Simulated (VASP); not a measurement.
# Ba2CuHgO4 (P4/mmm) in VASP: single point with r2SCAN

Aim: the single point of Ba2CuHgO4 with r2SCAN.

Program: VASP 6.6.1. These are calculated values, not measurements. Logs are shortened: lines on timing, memory, paths and dates and some standing lists are left out, and cuts for length are marked.

### 1 The cell of the first run

It takes space group P4/mmm (No. 123, tetragonal). Conventional cell: a = 3.881 Å, b = 3.881 Å, c = 9.658 Å, α = 90.00°, β = 90.00°, γ = 90.00°. Within 3.6 Å of Ba (site symmetry 4mm) lie 8 O at 2.71 to 2.91 Å and 4 Cu at 3.33 Å. Within 2.6 Å of Cu (site symmetry 4/mmm) lie 4 O at 1.94 Å. Within 2.6 Å of Hg (site symmetry 4/mmm) lie 2 O at 1.98 Å. O (site symmetry 4mm) has 1 Hg at 1.98 Å within 2.6 Å. O (site symmetry mmm) has 2 Cu at 1.94 Å within 2.6 Å.

### 2 Single point, r2SCAN, collinear spin

POSCAR

```
Ba2CuHgO4
1.0
    3.8814116736      0.0000000000      0.0000000000
    0.0000000000      3.8814116736      0.0000000000
    0.0000000000      0.0000000000      9.6582295002
Ba Cu Hg O
2 1 1 4
Direct
    0.5000000000      0.5000000000      0.6961635919
    0.5000000000      0.5000000000      0.3038364081
    0.0000000000      0.0000000000      0.5000000000
    0.0000000000      0.0000000000      0.0000000000
    0.0000000000      0.0000000000      0.7952718532
    0.0000000000      0.0000000000      0.2047281468
    0.0000000000      0.5000000000      0.5000000000
    0.5000000000      0.0000000000      0.5000000000
```

INCAR.step1

```
  PREC = Accurate
  ENCUT = 660
  ISMEAR = 0
  SIGMA = 0.1
  LREAL = F
  LASPH = T
  NELM = 200
  ISPIN = 2
  MAGMOM = 0 0 0.16 0 0 0 0.05 0.05
  LMAXMIX = 4
  NBANDS = 48
  GGA = PE
  ALGO = Normal
  EDIFF = 1E-5
  LWAVE = T
  LCHARG = F
  GGA_COMPAT = F
  KPAR = 4
```

INCAR.step2

```
  PREC = Accurate
  ENCUT = 660
  EDIFF = 1E-6
  ISMEAR = 0
  SIGMA = 0.1
  LREAL = F
  LASPH = T
  NELM = 200
  ALGO = Normal
  ISIF = 2
  LWAVE = F
  LCHARG = F
  ISPIN = 2
  MAGMOM = 0 0 0.16 0 0 0 0.05 0.05
  LORBIT = 11
  LMAXMIX = 4
  METAGGA = R2SCAN
  LMIXTAU = T
  NBANDS = 48
  ISTART = 1
  GGA_COMPAT = F
  KPAR = 4
```

KPOINTS

```
Automatic mesh
0
Gamma
  10 10 4
```

Potentials or basis: VASP PAW PBE potentials, release 64 (Ba_sv, Cu, Hg, O).

Command:

```bash
cat potpaw_PBE.64/Ba_sv/POTCAR potpaw_PBE.64/Cu/POTCAR potpaw_PBE.64/Hg/POTCAR potpaw_PBE.64/O/POTCAR > POTCAR
cp INCAR.step1 INCAR
mpirun -np 4 vasp_std > vasp.out
cp INCAR.step2 INCAR
mpirun -np 4 vasp_std > vasp.out
```

OUTCAR:

```text
PREC = Accurate
   ENCUT = 660
   EDIFF = 1E-6
   ISMEAR = 0
   LREAL = F
   LASPH = T
   NELM = 200
   ISIF = 2
   ISPIN = 2
   LORBIT = 11
   METAGGA = R2SCAN
   ISTART = 1

 ion  position               nearest neighbor table
   1  0.500  0.500  0.696-   7 2.71   8 2.71   8 2.71   7 2.71   5 2.91   5 2.91   5 2.91   5 2.91
                             3 3.33   3 3.33   3 3.33   3 3.33   2 3.79   4 4.02   4 4.02   4 4.02
   2  0.500  0.500  0.304-   7 2.71   8 2.71   8 2.71   7 2.71   6 2.91   6 2.91   6 2.91   6 2.91
                             3 3.33   3 3.33   3 3.33   3 3.33   1 3.79   4 4.02   4 4.02   4 4.02
   3  0.000  0.000  0.500-   7 1.94   8 1.94   7 1.94   8 1.94   1 3.33   2 3.33   1 3.33   1 3.33
                             2 3.33   2 3.33   1 3.33   2 3.33
   4  0.000  0.000  0.000-   5 1.98   6 1.98   1 4.02   2 4.02   1 4.02   2 4.02   1 4.02   2 4.02
                             1 4.02   2 4.02
   5  0.000  0.000  0.795-   4 1.98   1 2.91   1 2.91   1 2.91   1 2.91
   6  0.000  0.000  0.205-   4 1.98   2 2.91   2 2.91   2 2.91   2 2.91
   7  0.000  0.500  0.500-   3 1.94   3 1.94   1 2.71   2 2.71   1 2.71   2 2.71
   8  0.500  0.000  0.500-   3 1.94   3 1.94   1 2.71   1 2.71   2 2.71   2 2.71

  LATTYP: Found a simple tetragonal cell.
 ALAT       =     3.8814116736
 C/A-ratio  =     2.4883290700

  Lattice vectors:

 A1 = (   3.8814116736,   0.0000000000,   0.0000000000)
 A2 = (   0.0000000000,   3.8814116736,   0.0000000000)
 A3 = (   0.0000000000,   0.0000000000,   9.6582295002)

Analysis of symmetry for initial positions (statically):
=====================================================================
 Subroutine PRICEL returns:
 Original cell was already a primitive cell.

 Routine SETGRP: Setting up the symmetry group for a
 simple tetragonal supercell.

 Subroutine GETGRP returns: Found 16 space group operations
 (whereof 16 operations were pure point group operations)
 out of a pool of 16 trial point group operations.

The static configuration has the point symmetry D_4h.

Analysis of symmetry for dynamics (positions and initial velocities):
=====================================================================
 Subroutine PRICEL returns:
 Original cell was already a primitive cell.

 Routine SETGRP: Setting up the symmetry group for a
 simple tetragonal supercell.

 Subroutine GETGRP returns: Found 16 space group operations
 (whereof 16 operations were pure point group operations)
 out of a pool of 16 trial point group operations.

The dynamic configuration has the point symmetry D_4h.

Analysis of structural, dynamic, and magnetic symmetry:
=====================================================================
 Subroutine PRICEL returns:
 Original cell was already a primitive cell.

 Routine SETGRP: Setting up the symmetry group for a
 simple tetragonal supercell.

 Subroutine GETGRP returns: Found 16 space group operations
 (whereof 16 operations were pure point group operations)
 out of a pool of 16 trial point group operations.

The overall configuration has the point symmetry D_4h.

 Subroutine INISYM returns: Found 16 space group operations
 (whereof 16 operations are pure point group operations),
 and found     1 'primitive' translations

----------------------------------------------------------------------------------------

                                     Primitive cell

  volume of cell :     145.5047

  direct lattice vectors                    reciprocal lattice vectors
     3.881411674  0.000000000  0.000000000     0.257638221  0.000000000  0.000000000
     0.000000000  3.881411674  0.000000000     0.000000000  0.257638221  0.000000000
     0.000000000  0.000000000  9.658229500     0.000000000  0.000000000  0.103538645

  length of vectors
     3.881411674  3.881411674  9.658229500     0.257638221  0.257638221  0.103538645

  position of ions in fractional coordinates (direct lattice)
     0.500000000  0.500000000  0.696163592
     0.500000000  0.500000000  0.303836408
     0.000000000  0.000000000  0.500000000
     0.000000000  0.000000000  0.000000000
     0.000000000  0.000000000  0.795271853
     0.000000000  0.000000000  0.204728147
[... 71 lines left out ...]
   dimension x,y,z NGXF=    72 NGYF=   72 NGZF=  168
   ions per type =               2   1   1   4
   NGX,Y,Z   is equivalent  to a cutoff of  15.42, 15.42, 14.46 a.u.
   NGXF,Y,Z  is equivalent  to a cutoff of  30.84, 30.84, 28.92 a.u.
 SYSTEM =  unknown system
   PREC   = accura    normal or accurate (medium, high low for compatibility)
   ISTART =      1    job   : 0-new  1-cont  2-samecut
   ICHARG =      0    charge: 1-file 2-atom 10-const
   ISPIN  =      2    spin polarized calculation?
   LNONCOLLINEAR =      F non collinear calculations
   LSORBIT =      F    spin-orbit coupling
   LASPH  =      T    aspherical Exc in radial PAW
   ENCUT  =  660.0 eV  48.51 Ry    6.96 a.u.   8.13  8.13 20.23*2*pi/ulx,y,z
   NELM   =    200;   NELMIN=  2; NELMDL=  0     # of ELM steps
   EDIFF  = 0.1E-05   stopping-criterion for ELM
   LREAL  =      F    real-space projection
   EDIFFG = 0.1E-04   stopping-criterion for IOM
   NSW    =      0    number of steps for IOM
   IBRION =     -1    ionic relax: 0-MD 1-quasi-New 2-CG
   NFREE  =      0    steps in history (QN), initial steepest desc. (CG)
   ISIF   =      2    stress and relaxation
   ISYM   =      2    0-nonsym 1-usesym 2-fastsym
   POTIM  = 0.5000    time-step for ionic-motion
   TEBEG  =    0.0;   TEEND  =   0.0 temperature during run
   PSTRESS=    0.0 pullay stress
   NELECT =      67.0000    total number of electrons
   NUPDOWN=      -1.0000    fix difference up-down
   EMIN   =  10.00;   EMAX   =-10.00  energy-range for DOS
   EFERMI =   0.00;   METHOD = LEGACY
   ISMEAR =     0;   SIGMA  =   0.10  broadening in eV -4-tet -1-fermi 0-gaus
   EFERMI_NEDOS =   21; number of points for ismear=-14 and -15
   IALGO  =     38    algorithm
   IMIX   =      4    mixing-type and parameters
     AMIX     =   0.40;   BMIX     =  1.00
     AMIX_MAG =   1.60;   BMIX_MAG =  1.00
  volume/ion in A,a.u.               =      18.19       122.74
  Fermi-wavevector in a.u.,A,eV,Ry     =   1.264176  2.388946 21.744019  1.598140
  Thomas-Fermi vector in A             =   2.397495
   LORBIT       =     11    0 simple, 1 ext, 2 COOP (PROOUT), +10 PAW based schemes
   METAGGA = R2SCAN    functional components
   LHFCALC =     F    Hartree Fock is set to
   AEXX    =    0.0000 exact exchange contribution
   IVDW    =     0    specifies the selected vdW correction
   LEPSILON=     F    determine dielectric tensor
   LRPA    =     F    only Hartree local field effects (RPA)
 spin polarized calculation
 Gauss-broadening in eV      SIGMA  =   0.10
  energy-cutoff  :      660.00
  volume of cell :      145.50
 maximum number of plane-waves:      5640
 NGX is ok and might be reduce to    36
   NGX = 17   NGY = 17   NGZ = 41

 number of electron      67.0000007 magnetization      -0.0000030

 Free energy of the ion-electron system (eV)
  ---------------------------------------------------
  ext. energy  EPLUGINS =         0.00000000
  ---------------------------------------------------
  free energy    TOTEN  =      -151.21925309 eV

  energy without entropy =     -151.21335312  energy(sigma->0) =     -151.21630310

 E-fermi :   2.8983     XC(G=0): -10.3926

 val. band max:        2.8845006566   @ k =   0.5000   0.1000   0.5000
 cond. band min:       2.9397004120   @ k =   0.2000   0.2000   0.0000
 fundamental gap:      0.0551997553
 Fermi energy:         2.8982897192

 spin component 1

 k-point     1 :       0.0000    0.0000    0.0000
  band No.  band energies     occupation
      1     -24.6475      1.00000
      2     -24.5514      1.00000
      3     -16.5471      1.00000
      4     -16.3761      1.00000
      5     -15.8910      1.00000
      6     -15.1867      1.00000
[... 1141 lines left out ...]
     44       9.8057      0.00000
     45      10.0176      0.00000

 [... further k-points ...]

 spin component 2

 k-point     1 :       0.0000    0.0000    0.0000
  band No.  band energies     occupation
      1     -24.6475      1.00000
      2     -24.5514      1.00000
      3     -16.5471      1.00000
      4     -16.3761      1.00000
      5     -15.8910      1.00000
      6     -15.1867      1.00000
[... 1141 lines left out ...]
     44       9.8057      0.00000
     45      10.0176      0.00000

 [... further k-points ...]

 [bands above 45 left out]

------------------------ aborting loop because EDIFF is reached ----------------------------------------

  FORCE on cell =-STRESS in cart. coord.  units (eV):
  Direction    XX          YY          ZZ          XY          YZ          ZX
  --------------------------------------------------------------------------------------
  -------------------------------------------------------------------------------------
  Total        1.0439081      1.0439081      2.4261024      0.0000000      0.0000000      0.0000000
  in kB       11.4946548     11.4946548     26.7142371      0.0000000      0.0000000      0.0000000
  external PRESSURE =      16.5678489 kB  Pullay stress =       0.0000000 kB

 VOLUME and BASIS-vectors are now :
 -----------------------------------------------------------------------------
  energy-cutoff  :      660.00
  volume of cell :      145.50
      direct lattice vectors                 reciprocal lattice vectors
     3.881411674  0.000000000  0.000000000     0.257638221  0.000000000  0.000000000
     0.000000000  3.881411674  0.000000000     0.000000000  0.257638221  0.000000000
     0.000000000  0.000000000  9.658229500     0.000000000  0.000000000  0.103538645

 POSITION                                       TOTAL-FORCE (eV/Angst)
 -----------------------------------------------------------------------------------
      1.94071      1.94071      6.72371        -0.000000      0.000000      0.184949
      1.94071      1.94071      2.93452         0.000000     -0.000000     -0.184949
      0.00000      0.00000      4.82911         0.000000     -0.000000      0.000000
      0.00000      0.00000      0.00000         0.000000     -0.000000      0.000000
      0.00000      0.00000      7.68092         0.000000     -0.000000     -0.353997
      0.00000      0.00000      1.97731        -0.000000      0.000000      0.353997
      0.00000      1.94071      4.82911         0.000000     -0.000000      0.000000
      1.94071      0.00000      4.82911         0.000000     -0.000000      0.000000
 -----------------------------------------------------------------------------------
    total drift:                                0.000000     -0.000000      0.000000

  FREE ENERGIE OF THE ION-ELECTRON SYSTEM (eV)
  ---------------------------------------------------
  free  energy   TOTEN  =      -151.2192530858 eV

  energy  without entropy=     -151.2133531209  energy(sigma->0) =     -151.21630310

 total charge

# of ion       s       p       d       tot
------------------------------------------
    1        2.020   5.637   0.302   7.959
    2        2.020   5.637   0.302   7.959
    3        0.400   0.416   9.152   9.968
    4        0.856   0.427   9.290  10.574
    5        1.569   3.377   0.000   4.946
    6        1.569   3.377   0.000   4.946
    7        1.562   3.460   0.000   5.022
    8        1.562   3.460   0.000   5.022
--------------------------------------------------
tot         11.557  25.793  19.047  56.396

 magnetization (x)

# of ion       s       p       d       tot
------------------------------------------
    1        0.000   0.000   0.000   0.000
    2        0.000   0.000   0.000   0.000
    3       -0.000  -0.000  -0.000  -0.000
    4       -0.000  -0.000   0.000  -0.000
    5       -0.000  -0.000   0.000  -0.000
    6       -0.000  -0.000   0.000  -0.000
    7       -0.000  -0.000   0.000  -0.000
    8       -0.000  -0.000   0.000  -0.000
--------------------------------------------------
tot         -0.000  -0.000  -0.000  -0.000
```

It took 21 min on 4 MPI ranks of Intel Xeon Platinum 8259CL at 2.50GHz (Skylake/Cascade Lake), shared host; peak memory 1.1 GiB.

Results:

| Quantity | Value |
| --- | --- |
| Free energy | -151.2193 eV |
| Pressure | 1.7 GPa |
| Largest force | 0.354 eV/Å |
| Net moment | 0.00 μB per cell |
| Valence electrons inside the program's atomic spheres | Ba 7.96; Cu 9.97; Hg 10.57; O 4.95, 5.02 (each value once) |

Forces on the atoms (eV/Å):
```
Ba   0.000  0.000  0.185
Ba   0.000  0.000 -0.185
Cu   0.000  0.000  0.000
Hg   0.000  0.000  0.000
O    0.000  0.000 -0.354
O    0.000  0.000  0.354
O    0.000  0.000  0.000
O    0.000  0.000  0.000
```

Stress tensor (GPa, compression positive):
```
1.15 0.00 0.00
0.00 1.15 0.00
0.00 0.00 2.67
```

Caveat: the PAW data sets were made with another functional, which shifts forces and pressure a little; spin-orbit coupling is left out, which moves the levels of the heavy elements; semilocal functionals often make such compounds metallic where correlation or magnetic order opens a gap, which also shifts bond lengths. With open d or f shells a metallic result of r2SCAN can be an artefact of self-interaction; +U or a hybrid may open a gap.
